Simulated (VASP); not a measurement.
# HfRu (Pm-3m) in VASP: notebook

One crystal, HfRu, is run at these levels: PBEsol; tasks: single point.

Program: VASP 6.6.1. These are calculated values, not measurements. Logs are shortened: lines on timing, memory, paths and dates and some standing lists are left out, and cuts for length are marked.

## (1) The structure

Symmetry: Pm-3m, No. 221, cubic system. The conventional cell has a = 3.167 Å, b = 3.167 Å, c = 3.167 Å, α = 90.00°, β = 90.00°, γ = 90.00°. Around Hf (site symmetry m-3m) lie 8 Ru at 2.74 Å. Around Ru (site symmetry m-3m) lie 8 Hf at 2.74 Å.

## (2) Single point, PBEsol

Input file INCAR:

```
SYSTEM = HfRu
PREC = Accurate
ENCUT = 520
EDIFF = 1E-7
ISMEAR = 0
SIGMA = 0.1
LREAL = .False.
LASPH = .True.
NELM = 80
ALGO = Normal
ISIF = 2
LWAVE = .False.
LCHARG = .False.
GGA = PS
NBANDS = 19
```

Input file KPOINTS:

```
Automatic mesh
0
Gamma
  7 7 7
  0 0 0
```

Input file POSCAR:

```
HfRu
1.0
    3.1670018895      0.0000000000      0.0000000000
    0.0000000000      3.1670018895      0.0000000000
    0.0000000000      0.0000000000      3.1670018895
Hf Ru
1 1
Direct
    0.0000000000      0.0000000000      0.0000000000
    0.5000000000      0.5000000000      0.5000000000
```

Potentials or basis: VASP PAW PBE potentials, release 64 (Hf_pv, Ru_pv).

On the command line:

```bash
$ cat potpaw_PBE.64/Hf_pv/POTCAR potpaw_PBE.64/Ru_pv/POTCAR > POTCAR
$ mpirun -np 1 vasp_std > vasp.out
```

OUTCAR:

```text
SYSTEM = HfRu
   PREC = Accurate
   ENCUT = 520
   EDIFF = 1E-7
   ISMEAR = 0
   LREAL = .False.
   LASPH = .True.
   NELM = 80
   ISIF = 2
   GGA = PS

 ion  position               nearest neighbor table
   1  0.000  0.000  0.000-   2 2.74   2 2.74   2 2.74   2 2.74   2 2.74   2 2.74   2 2.74   2 2.74

   2  0.500  0.500  0.500-   1 2.74   1 2.74   1 2.74   1 2.74   1 2.74   1 2.74   1 2.74   1 2.74

  LATTYP: Found a simple cubic cell.
 ALAT       =     3.1670018895

  Lattice vectors:

 A1 = (   3.1670018895,   0.0000000000,   0.0000000000)
 A2 = (   0.0000000000,   3.1670018895,   0.0000000000)
 A3 = (   0.0000000000,   0.0000000000,   3.1670018895)

Analysis of symmetry for initial positions (statically):
=====================================================================
 Subroutine PRICEL returns:
 Original cell was already a primitive cell.

 Routine SETGRP: Setting up the symmetry group for a
 simple cubic supercell.

 Subroutine GETGRP returns: Found 48 space group operations
 (whereof 48 operations were pure point group operations)
 out of a pool of 48 trial point group operations.

The static configuration has the point symmetry O_h .

Analysis of symmetry for dynamics (positions and initial velocities):
=====================================================================
 Subroutine PRICEL returns:
 Original cell was already a primitive cell.

 Routine SETGRP: Setting up the symmetry group for a
 simple cubic supercell.

 Subroutine GETGRP returns: Found 48 space group operations
 (whereof 48 operations were pure point group operations)
 out of a pool of 48 trial point group operations.

The dynamic configuration has the point symmetry O_h .

 Subroutine INISYM returns: Found 48 space group operations
 (whereof 48 operations are pure point group operations),
 and found     1 'primitive' translations

----------------------------------------------------------------------------------------

                                     Primitive cell

  volume of cell :      31.7647

  direct lattice vectors                    reciprocal lattice vectors
     3.167001889  0.000000000  0.000000000     0.315756048  0.000000000  0.000000000
     0.000000000  3.167001889  0.000000000     0.000000000  0.315756048  0.000000000
     0.000000000  0.000000000  3.167001889     0.000000000  0.000000000  0.315756048

  length of vectors
     3.167001889  3.167001889  3.167001889     0.315756048  0.315756048  0.315756048
[... 74 lines left out ...]
   ENCUT  =  520.0 eV  38.22 Ry    6.18 a.u.   5.89  5.89  5.89*2*pi/ulx,y,z
   NELM   =     80;   NELMIN=  2; NELMDL= -5     # of ELM steps
   EDIFF  = 0.1E-06   stopping-criterion for ELM
   LREAL  =      F    real-space projection
   EDIFFG = 0.1E-05   stopping-criterion for IOM
   NSW    =      0    number of steps for IOM
   IBRION =     -1    ionic relax: 0-MD 1-quasi-New 2-CG
   NFREE  =      0    steps in history (QN), initial steepest desc. (CG)
   ISIF   =      2    stress and relaxation
   ISYM   =      2    0-nonsym 1-usesym 2-fastsym
   POTIM  = 0.5000    time-step for ionic-motion
   TEBEG  =    0.0;   TEEND  =   0.0 temperature during run
   PSTRESS=    0.0 pullay stress
   NELECT =      24.0000    total number of electrons
   NUPDOWN=      -1.0000    fix difference up-down
   EMIN   =  10.00;   EMAX   =-10.00  energy-range for DOS
   EFERMI =   0.00;   METHOD = LEGACY
   ISMEAR =     0;   SIGMA  =   0.10  broadening in eV -4-tet -1-fermi 0-gaus
   EFERMI_NEDOS =   21; number of points for ismear=-14 and -15
   IALGO  =     38    algorithm
   IMIX   =      4    mixing-type and parameters
     AMIX     =   0.40;   BMIX     =  1.00
     AMIX_MAG =   1.60;   BMIX_MAG =  1.00
  volume/ion in A,a.u.               =      15.88       107.18
  Fermi-wavevector in a.u.,A,eV,Ry     =   1.491066  2.817707 30.249539  2.223278
  Thomas-Fermi vector in A             =   2.603768
   LORBIT       =      0    0 simple, 1 ext, 2 COOP (PROOUT), +10 PAW based schemes
   GGA     = PS    functional components
   LHFCALC =     F    Hartree Fock is set to
   AEXX    =    0.0000 exact exchange contribution
   IVDW    =     0    specifies the selected vdW correction
   LEPSILON=     F    determine dielectric tensor
   LRPA    =     F    only Hartree local field effects (RPA)
 non-spin polarized calculation
 Gauss-broadening in eV      SIGMA  =   0.10
  energy-cutoff  :      520.00
  volume of cell :       31.76
 maximum number of plane-waves:       870
 NGX is ok and might be reduce to    24
   NGX = 11   NGY = 11   NGZ = 11

 number of electron      23.9999989 magnetization

 Free energy of the ion-electron system (eV)
  ---------------------------------------------------
  ext. energy  EPLUGINS =         0.00000000
  ---------------------------------------------------
  free energy    TOTEN  =       -22.23145877 eV

  energy without entropy =      -22.22818116  energy(sigma->0) =      -22.22981997

 E-fermi :   9.1385     XC(G=0): -13.1901

 val. band max:        8.8839691901   @ k =   0.4286   0.4286   0.1429
 cond. band min:       9.1877078673   @ k =   0.4286   0.1429   0.0000
 fundamental gap:      0.3037386771
 Fermi energy:         9.1385283226

 k-point     1 :       0.0000    0.0000    0.0000
  band No.  band energies     occupation
      1     -33.4901      2.00000
      2     -33.4901      2.00000
      3     -33.4901      2.00000
      4     -21.1412      2.00000
      5     -21.1412      2.00000
      6     -21.1412      2.00000
[... 417 lines left out ...]
      6     -21.5143      2.00000
[... 11 lines left out ...]
     18      17.8539      0.00000
     19      20.1241      0.00000

------------------------ aborting loop because EDIFF is reached ----------------------------------------

  FORCE on cell =-STRESS in cart. coord.  units (eV):
  Direction    XX          YY          ZZ          XY          YZ          ZX
  --------------------------------------------------------------------------------------
  -------------------------------------------------------------------------------------
  Total        1.6538261      1.6538261      1.6538261      0.0000000      0.0000000      0.0000000
  in kB       83.4171687     83.4171687     83.4171687      0.0000000      0.0000000      0.0000000
  external PRESSURE =      83.4171687 kB  Pullay stress =       0.0000000 kB

 VOLUME and BASIS-vectors are now :
 -----------------------------------------------------------------------------
  energy-cutoff  :      520.00
  volume of cell :       31.76
      direct lattice vectors                 reciprocal lattice vectors
     3.167001889  0.000000000  0.000000000     0.315756048  0.000000000  0.000000000
     0.000000000  3.167001889  0.000000000     0.000000000  0.315756048  0.000000000
     0.000000000  0.000000000  3.167001889     0.000000000  0.000000000  0.315756048

 POSITION                                       TOTAL-FORCE (eV/Angst)
 -----------------------------------------------------------------------------------
      0.00000      0.00000      0.00000         0.000000      0.000000      0.000000
      1.58350      1.58350      1.58350         0.000000      0.000000      0.000000
 -----------------------------------------------------------------------------------
    total drift:                                0.000000     -0.000000     -0.000000

  FREE ENERGIE OF THE ION-ELECTRON SYSTEM (eV)
  ---------------------------------------------------
  free  energy   TOTEN  =       -22.2314587702 eV

  energy  without entropy=      -22.2281811633  energy(sigma->0) =      -22.22981997
```

OSZICAR:

```text
N       E                     dE             d eps       ncg     rms          rms(c)
DAV:   1     0.175779174610E+03    0.17578E+03   -0.14524E+04   760   0.131E+03
DAV:   2    -0.186049482160E+02   -0.19438E+03   -0.19017E+03   867   0.372E+02
DAV:   3    -0.231528198106E+02   -0.45479E+01   -0.45114E+01   910   0.526E+01
DAV:   4    -0.231881510251E+02   -0.35331E-01   -0.35315E-01   928   0.463E+00
DAV:   5    -0.231887572746E+02   -0.60625E-03   -0.60623E-03   918   0.510E-01    0.704E+01
DAV:   6    -0.225138483836E+02    0.67491E+00   -0.27301E+00   847   0.117E+01    0.352E+01
DAV:   7    -0.228101405117E+02   -0.29629E+00   -0.61885E+00   824   0.117E+01    0.235E+01
DAV:   8    -0.222355478804E+02    0.57459E+00   -0.36319E+00   822   0.105E+01    0.299E+00
DAV:   9    -0.222318955410E+02    0.36523E-02   -0.85954E-02   868   0.222E+00    0.213E+00
DAV:  10    -0.222314627914E+02    0.43275E-03   -0.23148E-03   915   0.290E-01    0.412E-01
DAV:  11    -0.222314605323E+02    0.22592E-05   -0.86673E-05   892   0.624E-02    0.150E-01
DAV:  12    -0.222314589182E+02    0.16141E-05   -0.14001E-05   919   0.206E-02    0.178E-02
DAV:  13    -0.222314588202E+02    0.97958E-07   -0.14060E-06   919   0.699E-03    0.202E-03
DAV:  14    -0.222314587702E+02    0.50029E-07   -0.21480E-08   533   0.124E-03
   1 F= -.22231459E+02 E0= -.22229820E+02  d E =-.327761E-02
```

Wall time 4.7 s (1 thread of Intel Xeon 6975P-C (Granite Rapids), shared host); peak memory 0.14 GiB.

What came out:

* Free energy: -22.2315 eV
* Pressure: 8.3 GPa
* Band gap on the k mesh: none (metal or under the smearing width)

Caveat: the PAW data sets were made with another functional, which shifts forces and pressure a little. The run has no spin-orbit coupling, so splittings on Hf are missing.

## (3) Single point, PBEsol

This run uses another cell than the first one, of 16.22 Å³/atom, 1.021 times its volume.

Input file INCAR:

```
PREC     = Accurate       # precision mode
ENCUT    = 520            # plane-wave cutoff, eV
EDIFF    = 1E-6           # SCF threshold, eV
ISMEAR   = 0              # smearing method
SIGMA    = 0.1            # smearing width, eV
LREAL    = False          # projectors in reciprocal space
LASPH    = True           # aspherical terms in the spheres
NELM     = 100            # most SCF steps
ALGO     = Normal         # electronic algorithm
ISIF     = 2              # what is computed and relaxed
LWAVE    = False          # write WAVECAR
LCHARG   = True           # write CHGCAR
GGA      = PS             # functional
LELF     = True           # ELF
LVHAR    = True         
NBANDS   = 19             # bands
```

Input file KPOINTS:

```
Automatic mesh
0
Gamma
  7 7 7
```

Input file POSCAR:

```
HfRu
1.0
    3.1893054545      0.0000000000      0.0000000000
    0.0000000000      3.1893054545      0.0000000000
    0.0000000000      0.0000000000      3.1893054545
Hf Ru
1 1
Direct
    0.0000000000      0.0000000000      0.0000000000
    0.5000000000      0.5000000000      0.5000000000
```

Potentials or basis: VASP PAW PBE potentials, release 64 (Hf_pv, Ru_pv).

On the command line:

```bash
$ cat potpaw_PBE.64/Hf_pv/POTCAR potpaw_PBE.64/Ru_pv/POTCAR > POTCAR
$ mpirun -np 1 vasp_std > vasp.out
```

It took 5.1 s on 1 thread of Intel Xeon 6975P-C (Granite Rapids), shared host; peak memory 0.14 GiB.

Results (log left out):

| Item | Value |
| --- | --- |
| Free energy | -22.2561 eV |
| Pressure | 3.3 GPa |
| Band gap on the k mesh | none (metal or under the smearing width) |

Levels at points of the mesh, in eV from the Fermi level:
```csv
k point,band 9,band 10,band 11,band 12,band 13,band 14,band 15,band 16
"(0.00, 0.00, 0.00)",-5.25,-1.73,-1.73,-1.73,2.14,2.14,5.91,5.91
```

Caveat: the PAW data sets were made with another functional, which shifts forces and pressure a little. Spin-orbit coupling is left out, which matters for the levels of Hf.

## (4) Single point, PBEsol

This run uses another cell than the first one, of 16.56 Å³/atom, 1.043 times its volume.

Input file INCAR:

```
PREC     = Accurate       # precision mode
ENCUT    = 520            # plane-wave cutoff, eV
EDIFF    = 1E-6           # SCF threshold, eV
ISMEAR   = 0              # smearing method
SIGMA    = 0.1            # smearing width, eV
LREAL    = F              # projectors in reciprocal space
LASPH    = T              # aspherical terms in the spheres
NELM     = 100            # most SCF steps
ALGO     = Normal         # electronic algorithm
ISIF     = 2              # what is computed and relaxed
LWAVE    = F              # write WAVECAR
LCHARG   = F              # write CHGCAR
GGA      = PS             # functional
NBANDS   = 19             # bands
```

Input file KPOINTS:

```
regular mesh
0
Gamma
  7 7 7
```

Input file POSCAR:

```
HfRu
1.0
    3.2113013596      0.0000000000      0.0000000000
    0.0000000000      3.2113013596      0.0000000000
    0.0000000000      0.0000000000      3.2113013596
Hf Ru
1 1
Direct
    0.0000000000      0.0000000000      0.0000000000
    0.5000000000      0.5000000000      0.5000000000
```

On the command line:

```bash
$ cat potpaw_PBE.64/Hf_pv/POTCAR potpaw_PBE.64/Ru_pv/POTCAR > POTCAR
$ mpirun -np 1 vasp_std > vasp.out
```

Run time: 4.4 s. Hardware: 1 thread of Intel Xeon 6975P-C (Granite Rapids), shared host; peak memory 0.14 GiB.

The run converged. Its results:

- Free energy: -22.2606 eV
- Pressure: -1.2 GPa
- Band gap on the k mesh: none (metal or under the smearing width)

Levels at points of the mesh, in eV from the Fermi level:
```csv
k point,band 8,band 9,band 10,band 11,band 12,band 13,band 14,band 15,band 16,band 17
"(0.00, 0.00, 0.00)",-5.11,-5.11,-1.69,-1.69,-1.69,2.09,2.09,5.76,5.76,5.76
```

Caveat: the PAW data sets were made with another functional, which shifts forces and pressure a little. Spin-orbit coupling is left out, which matters for the levels of Hf.

## (5) Single point, PBEsol

This run uses another cell than the first one, of 16.90 Å³/atom, 1.064 times its volume.

Input file INCAR:

```
SYSTEM = HfRu
PREC = Accurate ; ENCUT = 520
EDIFF = 1E-6 ; ISMEAR = 0
SIGMA = 0.1 ; LREAL = .FALSE.
LASPH = .TRUE. ; NELM = 80
ALGO = Normal ; ISIF = 2
LWAVE = .FALSE. ; LCHARG = .FALSE.
GGA = PS ; NBANDS = 19
```

Input file KPOINTS:

```
regular mesh
0
G
  7 7 7
  0 0 0
```

Input file POSCAR:

```
HfRu
1.0
    3.2330000000      0.0000000000      0.0000000000
    0.0000000000      3.2330000000      0.0000000000
    0.0000000000      0.0000000000      3.2330000000
Hf Ru
1 1
Direct
    0.0000000000      0.0000000000      0.0000000000
    0.5000000000      0.5000000000      0.5000000000
```

On the command line:

```bash
$ cat potpaw_PBE.64/Hf_pv/POTCAR potpaw_PBE.64/Ru_pv/POTCAR > POTCAR
$ mpirun -np 1 vasp_std > vasp.out
```

It took 4.4 s on 1 thread of Intel Xeon 6975P-C (Granite Rapids), shared host; peak memory 0.14 GiB.

It converged, with:

```yaml
Free_energy: -22.2472 eV
Pressure: -5.2 GPa
Band_gap_on_the_k_mesh: none (metal or under the smearing width)
```

Levels at points of the mesh, in eV from the Fermi level:
```
           k point  band 9  band 10  band 11  band 12  band 13  band 14  band 15  band 16
(0.00, 0.00, 0.00)   -4.96    -1.64    -1.64    -1.64     2.05     2.05     5.63     5.63
```

Caveat: the PAW data sets were made with another functional, which shifts forces and pressure a little. Spin-orbit coupling is left out, which matters for the levels of Hf.

## (6) Single point, PBEsol

This run uses another cell than the first one, of 17.23 Å³/atom, 1.085 times its volume.

Input file INCAR:

```
PREC = Accurate ; ENCUT = 520
EDIFF = 1E-7 ; ISMEAR = 0
SIGMA = 0.1 ; LREAL = F
LASPH = T ; NELM = 60
ALGO = Normal ; ISIF = 2
LWAVE = F ; LCHARG = F
GGA = PS ; NBANDS = 19
```

Input file KPOINTS:

```
Automatic mesh
0
Gamma
  7 7 7
```

Input file POSCAR:

```
HfRu
1.0
    3.2544112200      0.0000000000      0.0000000000
    0.0000000000      3.2544112200      0.0000000000
    0.0000000000      0.0000000000      3.2544112200
Hf Ru
1 1
Direct
    0.0000000000      0.0000000000      0.0000000000
    0.5000000000      0.5000000000      0.5000000000
```

Potentials or basis: VASP PAW PBE potentials, release 64 (Hf_pv, Ru_pv).

On the command line:

```bash
$ cat potpaw_PBE.64/Hf_pv/POTCAR potpaw_PBE.64/Ru_pv/POTCAR > POTCAR
$ mpirun -np 1 vasp_std > vasp.out
```

It took 4.9 s on 1 thread of Intel Xeon 6975P-C (Granite Rapids), shared host; peak memory 0.14 GiB.

Results (log left out):

| Item | Value |
| --- | --- |
| Free energy | -22.2176 eV |
| Pressure | -8.9 GPa |
| Band gap on the k mesh | none (metal or under the smearing width) |

Levels at points of the mesh, in eV from the Fermi level:
```tsv
k point	band 8	band 9	band 10	band 11	band 12	band 13	band 14	band 15	band 16	band 17
(0.00, 0.00, 0.00)	-4.81	-4.81	-1.59	-1.59	-1.59	2.03	2.03	5.51	5.51	5.51
```

Caveat: the PAW data sets were made with another functional, which shifts forces and pressure a little. The run has no spin-orbit coupling, so splittings on Hf are missing.

## (7) The runs side by side

```tsv
cell	gap on the mesh (eV)	pressure (GPa)
Pm-3m, 15.88 Å³/atom	none	8.3
Pm-3m, 16.22 Å³/atom	none	3.3
Pm-3m, 16.56 Å³/atom	none	-1.2
Pm-3m, 16.9 Å³/atom	none	-5.2
Pm-3m, 17.23 Å³/atom	none	-8.9
```

Alike in all rows: task single point; level PBEsol; potentials or basis VASP PAW PBE potentials, release 64 (Hf_pv, Ru_pv); no spin polarisation; k mesh 7 × 7 × 7; cutoff (eV) 520; smearing gaussian 0.1 eV.

Every run on the cell as given and a fine mesh finds a metal.

Caveats: the PAW data sets were made with another functional, which shifts forces and pressure a little.

Absolute energies hang on the potentials; compare differences alone.
